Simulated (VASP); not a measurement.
# BaTiO3 (Pm-3m) in VASP: single point with PBE

Aim: the single point of BaTiO3 with PBE.

Everything below comes from runs of VASP 6.6.1. Logs are shortened: lines on timing, memory, paths and dates and some standing lists are left out, and cuts for length are marked.

## 1. The cell of the first run

The structure is cubic, space group Pm-3m (No. 221). Conventional cell: a = 4.006 Å, b = 4.006 Å, c = 4.006 Å, α = 90.00°, β = 90.00°, γ = 90.00°. Within 3.7 Å of Ba (site symmetry m-3m) lie 12 O at 2.83 Å and 8 Ti at 3.47 Å. Within 2.7 Å of Ti (site symmetry m-3m) lie 6 O at 2.00 Å. O (site symmetry 4/mmm) has 2 Ti at 2.00 Å within 2.7 Å.

## 2. Single point, PBE, non-collinear spin, zero start, spin-orbit coupling

Contents of INCAR:

```
PREC = Accurate
ENCUT = 520
EDIFF = 1E-6
ISMEAR = 0
SIGMA = 0.01
LREAL = False
LASPH = True
NELM = 150
ALGO = Normal
ISIF = 2
LWAVE = False
LCHARG = False
LNONCOLLINEAR = True
MAGMOM = 0 0 0 0 0 0 0 0 0 0 0 0 0 0 0
LORBIT = 11
LSORBIT = True
GGA_COMPAT = False
LORBMOM = True
LMAXMIX = 4
GGA = PE
NBANDS = 55
```

Contents of KPOINTS:

```
Automatic mesh
0
Gamma
  6 6 6
```

Contents of POSCAR:

```
BaTiO3
1.0
    4.0060000000      0.0000000000      0.0000000000
    0.0000000000      4.0060000000      0.0000000000
    0.0000000000      0.0000000000      4.0060000000
Ba Ti O
1 1 3
Direct
    0.5000000000      0.5000000000      0.5000000000
    0.0000000000      0.0000000000      0.0000000000
    0.0000000000      0.0000000000      0.5000000000
    0.0000000000      0.5000000000      0.0000000000
    0.5000000000      0.0000000000      0.0000000000
```

Potentials or basis: VASP PAW PBE potentials, release 64 (Ba_sv, Ti_sv, O).

The run is started by

```console
$ cat potpaw_PBE.64/Ba_sv/POTCAR potpaw_PBE.64/Ti_sv/POTCAR potpaw_PBE.64/O/POTCAR > POTCAR
$ mpirun -np 1 vasp_ncl > vasp.out
```

OUTCAR:

```text
PREC = Accurate
   ENCUT = 520
   EDIFF = 1E-6
   ISMEAR = 0
   LREAL = False
   LASPH = True
   NELM = 150
   ISIF = 2
   LNONCOLLINEAR = True
   LORBIT = 11
   LSORBIT = True
   GGA = PE

 ion  position               nearest neighbor table
   1  0.500  0.500  0.500-   3 2.83   4 2.83   5 2.83   4 2.83   5 2.83   3 2.83   5 2.83   5 2.83
                             3 2.83   4 2.83   4 2.83   3 2.83   2 3.47   2 3.47   2 3.47   2 3.47
   2  0.000  0.000  0.000-   3 2.00   4 2.00   5 2.00   3 2.00   4 2.00   5 2.00   1 3.47   1 3.47
                             1 3.47   1 3.47   1 3.47   1 3.47   1 3.47   1 3.47
   3  0.000  0.000  0.500-   2 2.00   2 2.00   1 2.83   1 2.83   1 2.83   1 2.83
   4  0.000  0.500  0.000-   2 2.00   2 2.00   1 2.83   1 2.83   1 2.83   1 2.83
   5  0.500  0.000  0.000-   2 2.00   2 2.00   1 2.83   1 2.83   1 2.83   1 2.83

  LATTYP: Found a simple cubic cell.
 ALAT       =     4.0060000000

  Lattice vectors:

 A1 = (   4.0060000000,   0.0000000000,   0.0000000000)
 A2 = (   0.0000000000,   4.0060000000,   0.0000000000)
 A3 = (   0.0000000000,   0.0000000000,   4.0060000000)

Analysis of symmetry for initial positions (statically):
=====================================================================
 Subroutine PRICEL returns:
 Original cell was already a primitive cell.

 Routine SETGRP: Setting up the symmetry group for a
 simple cubic supercell.

 Subroutine GETGRP returns: Found 48 space group operations
 (whereof 48 operations were pure point group operations)
 out of a pool of 48 trial point group operations.

The static configuration has the point symmetry O_h .

Analysis of symmetry for dynamics (positions and initial velocities):
=====================================================================
 Subroutine PRICEL returns:
 Original cell was already a primitive cell.

 Routine SETGRP: Setting up the symmetry group for a
 simple cubic supercell.

 Subroutine GETGRP returns: Found 48 space group operations
 (whereof 48 operations were pure point group operations)
 out of a pool of 48 trial point group operations.

The dynamic configuration has the point symmetry O_h .

Analysis of structural, dynamic, and magnetic symmetry:
=====================================================================
 Subroutine PRICEL returns:
 Original cell was already a primitive cell.

 Routine SETGRP: Setting up the symmetry group for a
 simple cubic supercell.

 Subroutine GETGRP returns: Found 48 space group operations
 (whereof 48 operations were pure point group operations)
 out of a pool of 48 trial point group operations.

The overall configuration has the point symmetry O_h .

 Subroutine INISYM returns: Found 48 space group operations
 (whereof 48 operations are pure point group operations),
 and found     1 'primitive' translations

----------------------------------------------------------------------------------------

                                     Primitive cell

  volume of cell :      64.2884

  direct lattice vectors                    reciprocal lattice vectors
     4.006000000  0.000000000  0.000000000     0.249625562  0.000000000  0.000000000
     0.000000000  4.006000000  0.000000000     0.000000000  0.249625562  0.000000000
     0.000000000  0.000000000  4.006000000     0.000000000  0.000000000  0.249625562

  length of vectors
     4.006000000  4.006000000  4.006000000     0.249625562  0.249625562  0.249625562

  position of ions in fractional coordinates (direct lattice)
     0.500000000  0.500000000  0.500000000
     0.000000000  0.000000000  0.000000000
     0.000000000  0.000000000  0.500000000
     0.000000000  0.500000000  0.000000000
     0.500000000  0.000000000  0.000000000

  ion indices of the primitive-cell ions
   primitive index   ion index
                 1           1
                 2           2
                 3           3
                 4           4
                 5           5

----------------------------------------------------------------------------------------

 KPOINTS: Automatic mesh

Automatic generation of k-mesh.
 Grid dimensions read from file:
 generate k-points for:    6    6    6

 Generating k-lattice:

  Cartesian coordinates                     Fractional coordinates (reciprocal lattice)
     0.041604260  0.000000000  0.000000000     0.166666667  0.000000000  0.000000000
     0.000000000  0.041604260  0.000000000     0.000000000  0.166666667  0.000000000
     0.000000000  0.000000000  0.041604260     0.000000000  0.000000000  0.166666667

  Length of vectors
     0.041604260  0.041604260  0.041604260

  Shift w.r.t. Gamma in fractional coordinates (k-lattice)
     0.000000000  0.000000000  0.000000000

 Subroutine IBZKPT returns following result:
 ===========================================

[... 66 lines left out ...]
   LORBIT       =     11    0 simple, 1 ext, 2 COOP (PROOUT), +10 PAW based schemes
   GGA     = PE    functional components
   LHFCALC =     F    Hartree Fock is set to
   AEXX    =    0.0000 exact exchange contribution
   IVDW    =     0    specifies the selected vdW correction
   LEPSILON=     F    determine dielectric tensor
   LRPA    =     F    only Hartree local field effects (RPA)
 Gauss-broadening in eV      SIGMA  =   0.01
  energy-cutoff  :      520.00
  volume of cell :       64.29
 maximum number of plane-waves:      3510
 NGX is ok and might be reduce to    30
   NGX = 15   NGY = 15   NGZ = 15

 number of electron      40.0000000 magnetization       0.0000000      0.0000000      0.0000000

 number of electron      39.9999976 magnetization      -0.0000000      0.0000000      0.0000000

 number of electron      39.9999976 magnetization       0.0000000     -0.0000000     -0.0000000

 Free energy of the ion-electron system (eV)
  ---------------------------------------------------
  ext. energy  EPLUGINS =         0.00000000
  ---------------------------------------------------
  free energy    TOTEN  =       -40.16709884 eV

  energy without entropy =      -40.16709884  energy(sigma->0) =      -40.16709884

 E-fermi :   3.9160     XC(G=0): -11.2474

 val. band max:        3.8203427215   @ k =   0.5000   0.5000   0.5000
 cond. band min:       5.5433157803   @ k =   0.0000   0.0000   0.0000
 fundamental gap:      1.7229730588
 Fermi energy:         3.9160084170

 k-point     1 :       0.0000    0.0000    0.0000
  band No.  band energies     occupation
      1     -52.8347      1.00000
      2     -52.8347      1.00000
      3     -29.4790      1.00000
      4     -29.4790      1.00000
      5     -28.8283      1.00000
      6     -28.8283      1.00000
[... 1089 lines left out ...]
     51      10.5752      0.00000
     52      10.5752      0.00000
 [bands above 52 left out]

------------------------ aborting loop because EDIFF is reached ----------------------------------------

  FORCE on cell =-STRESS in cart. coord.  units (eV):
  Direction    XX          YY          ZZ          XY          YZ          ZX
  --------------------------------------------------------------------------------------
  -------------------------------------------------------------------------------------
  Total        1.3677787      1.3677787      1.3677787      0.0000000     -0.0000000      0.0000000
  in kB       34.0873774     34.0873774     34.0873774      0.0000000     -0.0000000      0.0000000
  external PRESSURE =      34.0873774 kB  Pullay stress =       0.0000000 kB

 VOLUME and BASIS-vectors are now :
 -----------------------------------------------------------------------------
  energy-cutoff  :      520.00
  volume of cell :       64.29
      direct lattice vectors                 reciprocal lattice vectors
     4.006000000  0.000000000  0.000000000     0.249625562  0.000000000  0.000000000
     0.000000000  4.006000000  0.000000000     0.000000000  0.249625562  0.000000000
     0.000000000  0.000000000  4.006000000     0.000000000  0.000000000  0.249625562

 POSITION                                       TOTAL-FORCE (eV/Angst)
 -----------------------------------------------------------------------------------
      2.00300      2.00300      2.00300         0.000000      0.000000      0.000000
      0.00000      0.00000      0.00000         0.000000      0.000000      0.000000
      0.00000      0.00000      2.00300         0.000000      0.000000      0.000000
      0.00000      2.00300      0.00000         0.000000      0.000000      0.000000
      2.00300      0.00000      0.00000         0.000000      0.000000      0.000000
 -----------------------------------------------------------------------------------
    total drift:                                0.000000     -0.000000     -0.000000

  FREE ENERGIE OF THE ION-ELECTRON SYSTEM (eV)
  ---------------------------------------------------
  free  energy   TOTEN  =       -40.1670988398 eV

  energy  without entropy=      -40.1670988398  energy(sigma->0) =      -40.16709884

 orbital moment (x)

 # of ion     p       d       tot
 ----------------------------------------
  1         0.000  -0.000  -0.000
  2         0.000   0.000   0.000
  3         0.000   0.000   0.000
  4         0.000   0.000   0.000
  5         0.000   0.000   0.000
 ----------------------------------------
            0.000  -0.000  -0.000

 orbital moment (y)

 # of ion     p       d       tot
 ----------------------------------------
  1         0.000   0.000   0.000
  2        -0.000  -0.000  -0.000
  3         0.000   0.000   0.000
  4         0.000   0.000   0.000
  5         0.000   0.000   0.000
 ----------------------------------------
            0.000  -0.000  -0.000

 orbital moment (z)

 # of ion     p       d       tot
 ----------------------------------------
  1         0.000   0.000   0.000
  2         0.000   0.000   0.000
  3         0.000   0.000   0.000
  4         0.000   0.000   0.000
  5         0.000   0.000   0.000
 ----------------------------------------
            0.000   0.000   0.000

 Spin-Orbit-Coupling matrix elements

 Ion:    1  E_soc:     -0.3837154
 l=   1
     0.0000000    -0.0637996    -0.0637996
    -0.0637996     0.0000000    -0.0637996
    -0.0637996    -0.0637996     0.0000000
 l=   2
     0.0000000    -0.0000349     0.0000000    -0.0000349    -0.0001181
    -0.0000349     0.0000000    -0.0000886    -0.0000349    -0.0000295
     0.0000000    -0.0000886     0.0000000    -0.0000886     0.0000000
    -0.0000349    -0.0000349    -0.0000886     0.0000000    -0.0000295
    -0.0001181    -0.0000295     0.0000000    -0.0000295     0.0000000
 l=   3
     0.0000000     0.0000000     0.0000000     0.0000000     0.0000000     0.0000000     0.0000000
     0.0000000     0.0000000     0.0000000     0.0000000     0.0000000     0.0000000     0.0000000
     0.0000000     0.0000000     0.0000000     0.0000000     0.0000000     0.0000000     0.0000000
     0.0000000     0.0000000     0.0000000     0.0000000     0.0000000     0.0000000     0.0000000
[... 69 lines left out ...]
 l=   2
     0.0000000     0.0000000     0.0000000     0.0000000     0.0000000
     0.0000000     0.0000000     0.0000000     0.0000000     0.0000000
     0.0000000     0.0000000     0.0000000     0.0000000     0.0000000
     0.0000000     0.0000000     0.0000000     0.0000000     0.0000000
     0.0000000     0.0000000     0.0000000     0.0000000     0.0000000
 l=   3
     0.0000000     0.0000000     0.0000000     0.0000000     0.0000000     0.0000000     0.0000000
     0.0000000     0.0000000     0.0000000     0.0000000     0.0000000     0.0000000     0.0000000
     0.0000000     0.0000000     0.0000000     0.0000000     0.0000000     0.0000000     0.0000000
     0.0000000     0.0000000     0.0000000     0.0000000     0.0000000     0.0000000     0.0000000
     0.0000000     0.0000000     0.0000000     0.0000000     0.0000000     0.0000000     0.0000000
     0.0000000     0.0000000     0.0000000     0.0000000     0.0000000     0.0000000     0.0000000
     0.0000000     0.0000000     0.0000000     0.0000000     0.0000000     0.0000000     0.0000000

 total charge

# of ion       s       p       d       tot
------------------------------------------
    1        2.008   5.651   0.329   7.988
    2        2.209   6.267   1.695  10.171
    3        1.564   3.466   0.000   5.030
    4        1.564   3.466   0.000   5.030
    5        1.564   3.466   0.000   5.030
--------------------------------------------------
tot          8.908  22.318   2.024  33.250

 magnetization (x)

# of ion       s       p       d       tot
------------------------------------------
    1        0.000  -0.000   0.000   0.000
    2       -0.000   0.000   0.000   0.000
    3        0.000  -0.000   0.000  -0.000
    4       -0.000   0.000   0.000  -0.000
    5        0.000   0.000   0.000   0.000
--------------------------------------------------
tot         -0.000  -0.000   0.000  -0.000

 magnetization (y)

# of ion       s       p       d       tot
------------------------------------------
    1        0.000  -0.000  -0.000  -0.000
    2       -0.000   0.000  -0.000  -0.000
    3       -0.000   0.000   0.000  -0.000
    4       -0.000   0.000   0.000  -0.000
    5       -0.000   0.000   0.000   0.000
--------------------------------------------------
tot         -0.000   0.000  -0.000  -0.000

 magnetization (z)

# of ion       s       p       d       tot
------------------------------------------
    1       -0.000   0.000   0.000   0.000
    2       -0.000  -0.000  -0.000  -0.000
    3       -0.000  -0.000   0.000  -0.000
    4        0.000   0.000   0.000   0.000
    5        0.000  -0.000   0.000  -0.000
--------------------------------------------------
tot         -0.000  -0.000   0.000   0.000
```

Run time: 99 s. Hardware: 1 thread of Intel Xeon 6975P-C (Granite Rapids), shared host; peak memory 0.34 GiB.

Results:

| Item | Value |
| --- | --- |
| Free energy | -40.1671 eV |
| Pressure | 3.4 GPa |
| Net moment | 0.00 μB per cell |
| Valence electrons inside the program's atomic spheres | Ba 7.99; Ti 10.17; O 5.03 |

Moments on the atoms (μB; x, y, z):
```
Ba  0.00 0.00 0.00
Ti  0.00 0.00 0.00
O   0.00 0.00 0.00
O   0.00 0.00 0.00
O   0.00 0.00 0.00
```

Caveat: the cell stands under pressure.
